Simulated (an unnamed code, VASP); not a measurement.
# Si3N4: VASP beside the unnamed code, part 2 of 2

Aim: how closely do two programs agree when they are given the same cell, functional and k mesh? The cell is taken from a series of runs on this material, whose earlier steps may have relaxed, scaled, displaced or heated it; both programs get it as it stands.

VASP 6.6.1 and the unnamed code.

So far: The starting structure; the unnamed code: single point, HSE06.

### 3. VASP: single point, HSE06

Level of this step: HSE06; plane waves and PAW (Si, N) (VASP).

The same cell, functional and mesh now go to VASP, with its own data sets.

Lines of VASP's logs that name or quote its potential files are left out.

The run reads the wave functions of an earlier VASP run, which isn't shown here.

Contents of INCAR:

```
SYSTEM = Si3N4
PREC = Accurate
ENCUT = 520
EDIFF = 1E-06
NELM = 100
ISMEAR = 0
SIGMA = 0.01
LREAL = .FALSE.
ALGO = Normal
LHFCALC = .TRUE.
AEXX = 0.25
GGA = PE
HFSCREEN = 0.208
LASPH = .TRUE.
NBANDS = 46
PRECFOCK = Fast
LORBIT = 11
LWAVE = .FALSE.
LCHARG = .FALSE.
ISIF = 2
```

Contents of POSCAR:

```
Si3N4
1.0
    7.9085760000      0.0000000000      0.0000000000
   -3.9542880000      6.5856035805      0.0000000000
    0.0000000000      0.0000000000      2.9063000000
Si N
6 8
Direct
    0.7679640285      0.1775792513      0.2500000000
    0.5891023764      0.7667113763      0.7500000000
    0.8257299852      0.6006672652      0.2500000000
    0.2320359715      0.8224207487      0.7500000000
    0.4108976236      0.2332886237      0.2500000000
    0.1742700148      0.3993327348      0.7500000000
    0.0288419300      0.3234381249      0.2500000000
    0.6959817461      0.0310971732      0.7500000000
    0.6681569343      0.7006740150      0.2500000000
    0.9711580700      0.6765618751      0.7500000000
    0.3040182539      0.9689028268      0.2500000000
    0.3318430657      0.2993259850      0.7500000000
    0.6681938469      0.3366106600      0.2500000000
    0.3318061531      0.6633893400      0.7500000000
```

Contents of KPOINTS:

```
Automatic mesh
0
Gamma
3 3 4
0 0 0
```

The projector-augmented-wave data sets are Si and N (PBE family, release 64).

On the command line:

```sh
export OMP_NUM_THREADS=4
mpirun -np 1 vasp_std
```

Numbers of over 12 decimals in the logs are rounded to 6 here.

Output:

```text
[banner, memory and clock lines left out]
running    1 mpi-ranks, on    1 nodes
 distrk:  each k-point on    1 cores,    1 groups
 distr:  one band on    1 cores,    1 groups
 Offloading initialized ...    1 GPUs detected
 POSCAR found type information on POSCAR SiN
 POSCAR found :  2 types and      14 ions
 LDA part: xc-table for (Slater+PW92), standard interpolation
 found WAVECAR, reading the header
 POSCAR, INCAR and KPOINTS ok, starting setup
 FFT: planning ... GRIDC
 FFT: planning ... GRID_SOFT
 FFT: planning ... GRID
 reading WAVECAR
 the WAVECAR file was read successfully
 initial charge from wavefunction
 entering main loop
       N       E                     dE             d eps       ncg     rms          rms(c)
DAV:   1    -0.136504425411E+03   -0.13650E+03   -0.21311E+00  1468   0.765E+00    0.682E+00
DAV:   2    -0.136522377327E+03   -0.17952E-01   -0.73161E-02  1696   0.129E+00    0.505E+00
DAV:   3    -0.136517483771E+03    0.48936E-02   -0.32226E-03  1696   0.258E-01    0.299E+00
DAV:   4    -0.136515956271E+03    0.15275E-02   -0.14087E-03  1682   0.138E-01    0.171E+00
DAV:   5    -0.136515540949E+03    0.41532E-03   -0.29481E-04  1664   0.682E-02    0.973E-01
DAV:   6    -0.136515401984E+03    0.13897E-03   -0.67060E-05  1658   0.398E-02    0.552E-01
DAV:   7    -0.136515359377E+03    0.42606E-04   -0.23512E-05  1672   0.253E-02    0.313E-01
DAV:   8    -0.136515346961E+03    0.12417E-04   -0.67097E-06  1656   0.140E-02    0.178E-01
DAV:   9    -0.136515343619E+03    0.33418E-05   -0.19601E-06  1152   0.770E-03    0.102E-01
DAV:  10    -0.136515342978E+03    0.64082E-06   -0.98986E-07   962   0.538E-03
   1 F= -.13651534E+03 E0= -.13651534E+03  d E =-.124536E-14
```

Hardware: 1 × NVIDIA H100 80GB HBM3 (shared with other runs) with 1 MPI rank × 4 threads of AMD EPYC 7R13 (Zen 3), shared host.

From OUTCAR (step 3):

```text
ion  position               nearest neighbor table
   1  0.768  0.178  0.250-   8 1.74   8 1.74  13 1.76   7 1.77   3 3.04   5 3.07   2 3.08   2 3.08
                             6 3.12   6 3.12
   2  0.589  0.767  0.750-   8 1.75   9 1.76   9 1.76  14 1.76   6 3.03   4 3.07   1 3.08   1 3.08
                             3 3.11   3 3.11
   3  0.826  0.601  0.250-  13 1.75  10 1.76  10 1.76   9 1.77   5 3.03   1 3.04   2 3.11   2 3.11
                             4 3.12   4 3.12
   4  0.232  0.822  0.750-  11 1.74  11 1.74  14 1.76  10 1.77   6 3.04   2 3.07   5 3.08   5 3.08
                             3 3.12   3 3.12
   5  0.411  0.233  0.250-  11 1.75  12 1.76  12 1.76  13 1.76   3 3.03   1 3.07   4 3.08   4 3.08
                             6 3.11   6 3.11
   6  0.174  0.399  0.750-  14 1.75   7 1.76   7 1.76  12 1.77   2 3.03   4 3.04   5 3.11   5 3.11
                             1 3.12   1 3.12
   7  0.029  0.323  0.250-   6 1.76   6 1.76   1 1.77
   8  0.696  0.031  0.750-   1 1.74   1 1.74   2 1.75
   9  0.668  0.701  0.250-   2 1.76   2 1.76   3 1.77
  10  0.971  0.677  0.750-   3 1.76   3 1.76   4 1.77
  11  0.304  0.969  0.250-   4 1.74   4 1.74   5 1.75
  12  0.332  0.299  0.750-   5 1.76   5 1.76   6 1.77
  13  0.668  0.337  0.250-   3 1.75   1 1.76   5 1.76
  14  0.332  0.663  0.750-   6 1.75   4 1.76   2 1.76

  LATTYP: Found a base centered orthorhombic cell.
 ALAT       =     7.9085760000
 B/A-ratio  =     1.6654334688
 C/A-ratio  =     0.3674871431

 Subroutine GETGRP returns: Found  4 space group operations
 (whereof  2 operations were pure point group operations)

The static configuration has the point symmetry S_2 .
 The point group associated with its full space group is C_2h.

 Found     15 irreducible k-points:

   k-points           NKPTS =     15   k-points in BZ     NKDIM =     36   number of bands    NBANDS=     46

   dimension x,y,z NGX =    60 NGY =   60 NGZ =   24
   dimension x,y,z NGXF=   120 NGYF=  120 NGZF=   48

   ENCUT  =  520.0 eV  38.22 Ry    6.18 a.u.  14.70 14.28  5.40*2*pi/ulx,y,z

   NELECT =      64.0000    total number of electrons

 k-points in reciprocal lattice and weights: Automatic mesh
   0.00000000  0.00000000  0.00000000       0.028
   0.33333333  0.00000000  0.00000000       0.056
   0.33333333 -0.33333333  0.00000000       0.056
   0.00000000  0.33333333  0.00000000       0.056
   0.33333333  0.33333333  0.00000000       0.056
   0.00000000  0.00000000  0.25000000       0.056
   0.33333333  0.00000000  0.25000000       0.111
   0.33333333 -0.33333333 -0.25000000       0.111
   0.00000000  0.33333333  0.25000000       0.111
[...]
0.00000000  0.33333333  0.50000000       0.056
   0.33333333  0.33333333  0.50000000       0.056

  exchange ACFDT corr.  =         0.00000000  see jH, gK, PRB 81, 115126

 average (electrostatic) potential at core
       1 -79.2264       2 -79.2629       3 -79.2539       4 -79.2264       5 -79.2629
       6 -79.2539       7 -56.2727       8 -56.1470       9 -56.2735      10 -56.2727
      11 -56.1470      12 -56.2735      13 -55.9212      14 -55.9212

 E-fermi :   5.4136

 k-point     1 :       0.0000    0.0000    0.0000
  band No.  band energies     occupation
    ...
     28       4.0140      2.00000
     29       4.2344      2.00000
     30       4.9924      2.00000
     31       5.0852      2.00000
     32       5.3344      2.00000
     33      11.2631      0.00000
     34      11.3543      0.00000
     35      11.8176      0.00000
     36      11.8267      0.00000
     37      11.8997      0.00000
    ...

 k-point     2 :       0.3333    0.0000    0.0000
  band No.  band energies     occupation
    ...
     28       3.7965      2.00000
     29       4.0057      2.00000
     30       4.8095      2.00000
     31       5.1569      2.00000
     32       5.3095      2.00000
     33      11.4654      0.00000
     34      11.5954      0.00000
     35      11.8982      0.00000
     36      12.0635      0.00000
     37      12.1991      0.00000
    ...

 k-point     3 :       0.3333   -0.3333    0.0000
  band No.  band energies     occupation
    ...
     28       3.8326      2.00000
     29       4.1325      2.00000
     30       4.7245      2.00000
     31       5.1680      2.00000
     32       5.2997      2.00000
     33      11.5315      0.00000
     34      11.6049      0.00000
     35      11.7844      0.00000
     36      12.0516      0.00000
     37      12.3486      0.00000
    ...

  Total      -17.0918354     -7.9355016     -4.9395429     -0.0741951      0.0000000      0.0000000
  in kB     -180.9109957    -83.9944605    -52.2833041     -0.7853283      0.0000000      0.0000000
  external PRESSURE =    -105.7295868 kB  Pullay stress =       0.0000000 kB

  energy-cutoff  :      520.00
  volume of cell :      151.37
      direct lattice vectors                 reciprocal lattice vectors
     7.908576000  0.000000000  0.000000000     0.126445014  0.075923185 -0.000000000
    -3.954288000  6.585603580  0.000000000     0.000000000  0.151846370  0.000000000
     0.000000000  0.000000000  2.906300000     0.000000000 -0.000000000  0.344080102

 POSITION                                       TOTAL-FORCE (eV/Angst)
 -----------------------------------------------------------------------------------
      5.37130      1.16947      0.72657         0.006762     -0.026476     -0.000000
      1.62716      5.04926      2.17972         0.004254      0.039404     -0.000000
      4.15514      3.95576      0.72657         0.000674     -0.018118     -0.000000
     -1.41701      5.41614      2.17972        -0.006762      0.026476      0.000000
      2.32712      1.53635      0.72657        -0.004254     -0.039404      0.000000
     -0.20085      2.62985      2.17972        -0.000674      0.018118      0.000000
     -1.05087      2.13004      0.72657         0.071831      0.051400      0.000000
      5.38126      0.20479      2.17972         0.019638      0.075513     -0.000000
      2.51350      4.61436      0.72657        -0.076030      0.036934      0.000000
      5.00516      4.45557      2.17972        -0.071831     -0.051400      0.000000
     -1.42697      6.38081      0.72657        -0.019638     -0.075513      0.000000
      1.44078      1.97124      2.17972         0.076030     -0.036934      0.000000
      3.95341      2.21678      0.72657         0.001595      0.020443      0.000000
      0.00088      4.36882      2.17972        -0.001595     -0.020443     -0.000000
 -----------------------------------------------------------------------------------
    total drift:                                0.000003     -0.000012     -0.000000

  FREE ENERGIE OF THE ION-ELECTRON SYSTEM (eV)
  ---------------------------------------------------
  free  energy   TOTEN  =      -136.5153429779 eV

  energy  without entropy=     -136.5153429779  energy(sigma->0) =     -136.51534298

 total charge
# of ion       s       p       d       tot
------------------------------------------
    1        0.676   0.953   0.000   1.629
    2        0.675   0.949   0.000   1.624
    3        0.676   0.951   0.000   1.627
    4        0.676   0.953   0.000   1.629
    5        0.675   0.949   0.000   1.624
    6        0.676   0.951   0.000   1.627
    7        1.216   2.707   0.000   3.923
    8        1.218   2.730   0.000   3.948
    9        1.216   2.710   0.000   3.926
   10        1.216   2.707   0.000   3.923
   11        1.218   2.730   0.000   3.948
   12        1.216   2.710   0.000   3.926
   13        1.219   2.713   0.000   3.932
   14        1.219   2.713   0.000   3.932
--------------------------------------------------
tot         13.791  27.427   0.000  41.219

[... 3 further parts left out ...]
```

The run ends at a pressure of -10.57 GPa, with forces up to 0.088 eV/Å.

### 4. Side by side

Known differences besides the potentials themselves: exact exchange at q = 0 is treated differently, which shows on coarse meshes; VASP keeps PBE cores, the unnamed code makes them for the functional; fixed occupations in the unnamed code, narrow Gaussian smearing in VASP; the cutoff is 420 eV in the unnamed code and 520 eV in VASP; VASP takes a coarser grid for exact exchange (PRECFOCK = Fast). Total energies have different zeros and are not compared.

The two programs side by side:

| quantity | unnamed code | VASP | difference |
| --- | --- | --- | --- |
| gap on the k mesh (eV) | 5.864 | 5.862 | +0.002 |

A gap on the mesh is an upper bound, since the band edges may lie between its points.

### 5. What came out

```yaml
difference_in_gap_on_the_k_mesh_single_point_hse06: 0.0023 eV
```

What this shows: The difference in gap on the k mesh is 0.0023 eV (single point, HSE06), within the 0.08 eV picked in this series as the mark of a large difference. Such differences can come from data sets, numerical settings and the points named under the comparisons, not from the functional's error against experiment.

[Lines on the potential files, build, host, timing and source positions are cut from VASP's logs without a mark.]

[Logs are printed without paths, hosts, clocks, repeated set-up lines and the standing remarks that a program may print on its own settings, such as how far it seeks lower states.]

[Hosts, paths, dates, database ids (printed as entryN), source tags and the programs' standing remarks are cut or masked in the printed files.]

[VASP runs that did not converge can be left out without a line of their own.]
